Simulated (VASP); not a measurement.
# NbRu (Pm-3m) in VASP: a series of runs, part 3 of 3

VASP 6.6.1. Earlier steps stand in the parts before.

**4. Single point, PBEsol**

This run uses another cell than the first one, of 15.51 Å³/atom.

Input file INCAR:

```
SYSTEM = NbRu
  ALGO = Normal
  EDIFF = 1E-6
  ENCUT = 520
  GGA = PS
  ISIF = 2
  ISMEAR = -1
  LASPH = .TRUE.
  LCHARG = .FALSE.
  LREAL = .FALSE.
  LWAVE = .FALSE.
  NBANDS = 20
  NELM = 100
  PREC = Accurate
  SIGMA = 0.15
```

Input file KPOINTS:

```
k-points
0
G
  14 14 14
  0 0 0
```

Input file POSCAR:

```
NbRu
1.0
    3.1421595216      0.0000000000      0.0000000000
    0.0000000000      3.1421595216      0.0000000000
    0.0000000000      0.0000000000      3.1421595216
Nb Ru
1 1
Direct
    0.0000000000      0.0000000000      0.0000000000
    0.5000000000      0.5000000000      0.5000000000
```

Potentials or basis: VASP PAW PBE potentials, release 64 (Nb_sv, Ru_pv).

The run is started by

```bash
cat potpaw_PBE.64/Nb_sv/POTCAR potpaw_PBE.64/Ru_pv/POTCAR > POTCAR
mpirun -np 1 vasp_std > vasp.out
```

OUTCAR:

```text
SYSTEM = NbRu
   EDIFF = 1E-6
   ENCUT = 520
   GGA = PS
   ISIF = 2
   ISMEAR = -1
   LASPH = .TRUE.
   LREAL = .FALSE.
   NELM = 100
   PREC = Accurate

 ion  position               nearest neighbor table
   1  0.000  0.000  0.000-   2 2.72   2 2.72   2 2.72   2 2.72   2 2.72   2 2.72   2 2.72   2 2.72

   2  0.500  0.500  0.500-   1 2.72   1 2.72   1 2.72   1 2.72   1 2.72   1 2.72   1 2.72   1 2.72

  LATTYP: Found a simple cubic cell.
 ALAT       =     3.1421595216

  Lattice vectors:

 A1 = (   3.1421595216,   0.0000000000,   0.0000000000)
 A2 = (   0.0000000000,   3.1421595216,   0.0000000000)
 A3 = (   0.0000000000,   0.0000000000,   3.1421595216)

Analysis of symmetry for initial positions (statically):
=====================================================================
 Subroutine PRICEL returns:
 Original cell was already a primitive cell.

 Routine SETGRP: Setting up the symmetry group for a
 simple cubic supercell.

 Subroutine GETGRP returns: Found 48 space group operations
 (whereof 48 operations were pure point group operations)
 out of a pool of 48 trial point group operations.

The static configuration has the point symmetry O_h .

Analysis of symmetry for dynamics (positions and initial velocities):
=====================================================================
 Subroutine PRICEL returns:
 Original cell was already a primitive cell.

 Routine SETGRP: Setting up the symmetry group for a
 simple cubic supercell.

 Subroutine GETGRP returns: Found 48 space group operations
 (whereof 48 operations were pure point group operations)
 out of a pool of 48 trial point group operations.

The dynamic configuration has the point symmetry O_h .

 Subroutine INISYM returns: Found 48 space group operations
 (whereof 48 operations are pure point group operations),
 and found     1 'primitive' translations

----------------------------------------------------------------------------------------

                                     Primitive cell

  volume of cell :      31.0231

  direct lattice vectors                    reciprocal lattice vectors
     3.142159522  0.000000000  0.000000000     0.318252461  0.000000000  0.000000000
     0.000000000  3.142159522  0.000000000     0.000000000  0.318252461  0.000000000
     0.000000000  0.000000000  3.142159522     0.000000000  0.000000000  0.318252461

  length of vectors
     3.142159522  3.142159522  3.142159522     0.318252461  0.318252461  0.318252461

  position of ions in fractional coordinates (direct lattice)
     0.000000000  0.000000000  0.000000000
     0.500000000  0.500000000  0.500000000

  ion indices of the primitive-cell ions
   primitive index   ion index
                 1           1
                 2           2

----------------------------------------------------------------------------------------

 KPOINTS: k-points

Automatic generation of k-mesh.
 Grid dimensions read from file:
 generate k-points for:   14   14   14

 Generating k-lattice:

  Cartesian coordinates                     Fractional coordinates (reciprocal lattice)
     0.022732319  0.000000000  0.000000000     0.071428571  0.000000000  0.000000000
     0.000000000  0.022732319  0.000000000     0.000000000  0.071428571  0.000000000
     0.000000000  0.000000000  0.022732319     0.000000000  0.000000000  0.071428571

  Length of vectors
     0.022732319  0.022732319  0.022732319

  Shift w.r.t. Gamma in fractional coordinates (k-lattice)
     0.000000000  0.000000000  0.000000000

 Subroutine IBZKPT returns following result:
 ===========================================

 Found    120 irreducible k-points:

 Following reciprocal coordinates:
            Coordinates               Weight
  0.000000  0.000000  0.000000      1.000000
  0.071429  0.000000  0.000000      6.000000
  0.142857  0.000000  0.000000      6.000000
  0.214286  0.000000  0.000000      6.000000
  0.285714  0.000000  0.000000      6.000000
  0.357143  0.000000  0.000000      6.000000
[... 16 lines left out ...]
  0.285714  0.214286  0.000000     24.000000
  0.357143  0.214286  0.000000     24.000000
 [... further k-points ...]
   k-points           NKPTS =    120   k-points in BZ     NKDIM =    120   number of bands    NBANDS=     20
   number of dos      NEDOS =    301   number of ions     NIONS =      2
   total plane-waves  NPLWV =  13824
   dimension x,y,z NGX =    24 NGY =   24 NGZ =   24
   dimension x,y,z NGXF=    48 NGYF=   48 NGZF=   48
   ions per type =               1   1
   NGX,Y,Z   is equivalent  to a cutoff of  12.70, 12.70, 12.70 a.u.
   NGXF,Y,Z  is equivalent  to a cutoff of  25.40, 25.40, 25.40 a.u.
 SYSTEM =  NbRu
   PREC   = accura    normal or accurate (medium, high low for compatibility)
   ISTART =      0    job   : 0-new  1-cont  2-samecut
   ICHARG =      2    charge: 1-file 2-atom 10-const
   ISPIN  =      1    spin polarized calculation?
   LNONCOLLINEAR =      F non collinear calculations
   LSORBIT =      F    spin-orbit coupling
   LASPH  =      T    aspherical Exc in radial PAW
   ENCUT  =  520.0 eV  38.22 Ry    6.18 a.u.   5.84  5.84  5.84*2*pi/ulx,y,z
   NELM   =    100;   NELMIN=  2; NELMDL= -5     # of ELM steps
   EDIFF  = 0.1E-05   stopping-criterion for ELM
   LREAL  =      F    real-space projection
[... 7 lines left out ...]
   TEBEG  =    0.0;   TEEND  =   0.0 temperature during run
   PSTRESS=    0.0 pullay stress
   NELECT =      27.0000    total number of electrons
   NUPDOWN=      -1.0000    fix difference up-down
   EMIN   =  10.00;   EMAX   =-10.00  energy-range for DOS
   EFERMI =   0.00;   METHOD = LEGACY
   ISMEAR =    -1;   SIGMA  =   0.15  broadening in eV -4-tet -1-fermi 0-gaus
   EFERMI_NEDOS =   21; number of points for ismear=-14 and -15
   IALGO  =     38    algorithm
   IMIX   =      4    mixing-type and parameters
     AMIX     =   0.40;   BMIX     =  1.00
     AMIX_MAG =   1.60;   BMIX_MAG =  1.00
  volume/ion in A,a.u.               =      15.51       104.68
  Fermi-wavevector in a.u.,A,eV,Ry     =   1.563032  2.953702 33.239970  2.443069
  Thomas-Fermi vector in A             =   2.665863
   LORBIT       =      0    0 simple, 1 ext, 2 COOP (PROOUT), +10 PAW based schemes
   GGA     = PS    functional components
   LHFCALC =     F    Hartree Fock is set to
   AEXX    =    0.0000 exact exchange contribution
   IVDW    =     0    specifies the selected vdW correction
   LEPSILON=     F    determine dielectric tensor
   LRPA    =     F    only Hartree local field effects (RPA)
 non-spin polarized calculation
  energy-cutoff  :      520.00
  volume of cell :       31.02
 maximum number of plane-waves:       861
 NGX is ok and might be reduce to    24
   NGX = 11   NGY = 11   NGZ = 11

 number of electron      26.9999994 magnetization

 Free energy of the ion-electron system (eV)
  ---------------------------------------------------
  ext. energy  EPLUGINS =         0.00000000
  ---------------------------------------------------
  free energy    TOTEN  =       -21.52839006 eV

  energy without entropy =      -21.33550276  energy(sigma->0) =      -21.43194641

 E-fermi :  12.7856     XC(G=0): -13.4561

 val. band max:       12.7842721529   @ k =   0.5000   0.2857   0.0714
 cond. band min:      12.7914014982   @ k =   0.4286   0.2857   0.0714
 fundamental gap:      0.0071293454
 Fermi energy:        12.7856012134

 k-point     1 :       0.0000    0.0000    0.0000
  band No.  band energies     occupation
      1     -42.6155      2.00000
      2     -30.2474      2.00000
      3     -30.2474      2.00000
      4     -30.2474      2.00000
      5     -18.4943      2.00000
      6     -18.4943      2.00000
[... 12 lines left out ...]
     19      21.3766      0.00000
     20      21.3766      0.00000

 k-point     2 :       0.0714    0.0000    0.0000
  band No.  band energies     occupation
      1     -42.6140      2.00000
      2     -30.2523      2.00000
      3     -30.2465      2.00000
      4     -30.2465      2.00000
      5     -18.5175      2.00000
      6     -18.4940      2.00000
[... 498 lines left out ...]
 k-point    24 :       0.3571    0.2143    0.0000
  band No.  band energies     occupation
      1     -42.5763      2.00000
      2     -30.3324      2.00000
      3     -30.2821      2.00000
      4     -30.2281      2.00000
      5     -18.8314      2.00000
      6     -18.6342      2.00000
[... 12 lines left out ...]
     19      18.3390      0.00000
     20      23.1601      0.00000

 [... further k-points ...]

------------------------ aborting loop because EDIFF is reached ----------------------------------------

  FORCE on cell =-STRESS in cart. coord.  units (eV):
  Direction    XX          YY          ZZ          XY          YZ          ZX
  --------------------------------------------------------------------------------------
  -------------------------------------------------------------------------------------
  Total       -0.0573901     -0.0573901     -0.0573901      0.0000000      0.0000000     -0.0000000
  in kB       -2.9638940     -2.9638940     -2.9638940      0.0000000      0.0000000     -0.0000000
  external PRESSURE =      -2.9638940 kB  Pullay stress =       0.0000000 kB

 VOLUME and BASIS-vectors are now :
 -----------------------------------------------------------------------------
  energy-cutoff  :      520.00
  volume of cell :       31.02
      direct lattice vectors                 reciprocal lattice vectors
     3.142159522  0.000000000  0.000000000     0.318252461  0.000000000  0.000000000
     0.000000000  3.142159522  0.000000000     0.000000000  0.318252461  0.000000000
     0.000000000  0.000000000  3.142159522     0.000000000  0.000000000  0.318252461

 POSITION                                       TOTAL-FORCE (eV/Angst)
 -----------------------------------------------------------------------------------
      0.00000      0.00000      0.00000         0.000000      0.000000      0.000000
      1.57108      1.57108      1.57108         0.000000      0.000000      0.000000
 -----------------------------------------------------------------------------------
    total drift:                                0.000000      0.000000     -0.000000

  FREE ENERGIE OF THE ION-ELECTRON SYSTEM (eV)
  ---------------------------------------------------
  free  energy   TOTEN  =       -21.5283900626 eV

  energy  without entropy=      -21.3355027632  energy(sigma->0) =      -21.43194641
```

It took 34 s on 1 thread of AMD EPYC 9R45 (Zen 5), shared host; peak memory 0.16 GiB.

What came out:

- Free energy: -21.5284 eV
- Pressure: -0.3 GPa
- Band gap on the k mesh: zero (an odd number of electrons rules out a gap without spin polarisation)

Caveat: the PAW data sets were made with another functional, which shifts forces and pressure a little.

**5. Relaxation of cell and atoms, PBEsol**

Input file INCAR:

```
SYSTEM = NbRu
PREC = Accurate
ENCUT = 600
EDIFF = 1E-6
ISMEAR = -1
SIGMA = 0.15
LREAL = .FALSE.
LASPH = .TRUE.
NELM = 100
ALGO = Normal
ISIF = 3
LWAVE = .FALSE.
LCHARG = .FALSE.
GGA = PS
IBRION = 2
NSW = 80
EDIFFG = -0.001
```

Input file KPOINTS:

```
Automatic mesh
0
G
  14 14 14
  0 0 0
```

Input file POSCAR:

```
NbRu
1.0
    3.1391864224      0.0000000000      0.0000000000
    0.0000000000      3.1391864224      0.0000000000
    0.0000000000      0.0000000000      3.1391864224
Nb Ru
1 1
Direct
    0.0000000000      0.0000000000      0.0000000000
    0.5000000000      0.5000000000      0.5000000000
```

The run is started by

```bash
cat potpaw_PBE.64/Nb_sv/POTCAR potpaw_PBE.64/Ru_pv/POTCAR > POTCAR
mpirun -np 1 vasp_std > vasp.out
```

It took 1.7 min on 1 thread of AMD EPYC 9R45 (Zen 5), shared host; peak memory 0.2 GiB.

It converged, with:

| Item | Value |
| --- | --- |
| Free energy | -21.5287 eV |
| Relaxed volume | 15.49 Å³/atom |
| Relaxed cell | a = 3.141 Å, b = 3.141 Å, c = 3.141 Å, α = 90.00°, β = 90.00°, γ = 90.00° |
| Space group after relaxing (to 0.1 Å) | Pm-3m (No. 221) |
| Energy gained by relaxing | 0.0 meV/atom |
| Ionic steps | 3 |
| Pressure after relaxing | 0.0 GPa |
| Band gap on the k mesh | zero (an odd number of electrons rules out a gap without spin polarisation) |

Final structure:
```cif
data_structure
_symmetry_space_group_name_H-M 'P 1'
_symmetry_Int_Tables_number 1
_cell_length_a 3.1410
_cell_length_b 3.1410
_cell_length_c 3.1410
_cell_angle_alpha 90.000
_cell_angle_beta 90.000
_cell_angle_gamma 90.000
_cell_volume 30.99
loop_
_atom_site_label
_atom_site_type_symbol
_atom_site_fract_x
_atom_site_fract_y
_atom_site_fract_z
_atom_site_occupancy
Nb1 Nb 0.00000 0.00000 0.00000 1
Ru1 Ru 0.50000 0.50000 0.50000 1
```

Levels at points of the mesh, in eV from the Fermi level:
```tsv
k point	band 10	band 11	band 12	band 13	band 14	band 15	band 16	band 17
(0.00, 0.00, 0.00)	-5.92	-2.32	-2.32	-2.32	0.92	0.92	3.64	3.64
(0.50, 0.00, 0.00)	-3.90	-2.43	-2.23	-2.23	-1.28	-0.22	-0.22	1.14
(0.50, 0.50, 0.00)	-4.06	-4.06	-0.20	0.16	1.18	1.18	1.46	3.44
(0.50, 0.50, 0.50)	-3.49	-2.94	-2.94	-2.94	-0.12	-0.12	3.59	3.59
```

Caveat: the PAW data sets were made with another functional, which shifts forces and pressure a little.

**6. Summary**

```csv
task,cell,cutoff (eV),smearing,gap on the mesh (eV),pressure (GPa),relaxed volume (Å³/atom)
single point,"a = 3.139 Å, 2 atoms",520,gaussian 0.1 eV,none,-0.3,-
relaxation of cell and atoms,"relaxed from a = 3.142 Å, 2 atoms",600,gaussian 0.1 eV,none,0.0,15.45
single point,"a = 3.142 Å, 2 atoms",520,fermi-dirac 0.15 eV,none,-0.3,-
relaxation of cell and atoms,"relaxed from a = 3.139 Å, 2 atoms",600,fermi-dirac 0.15 eV,none,0.0,15.49
```

Alike in all rows: level PBEsol; potentials or basis VASP PAW PBE potentials, release 64 (Nb_sv, Ru_pv); no spin polarisation; k mesh 14 × 14 × 14.

Caveats: the PAW data sets were made with another functional, which shifts forces and pressure a little.

Total energies depend on the potentials used, so only differences within one code and one set of settings carry meaning.
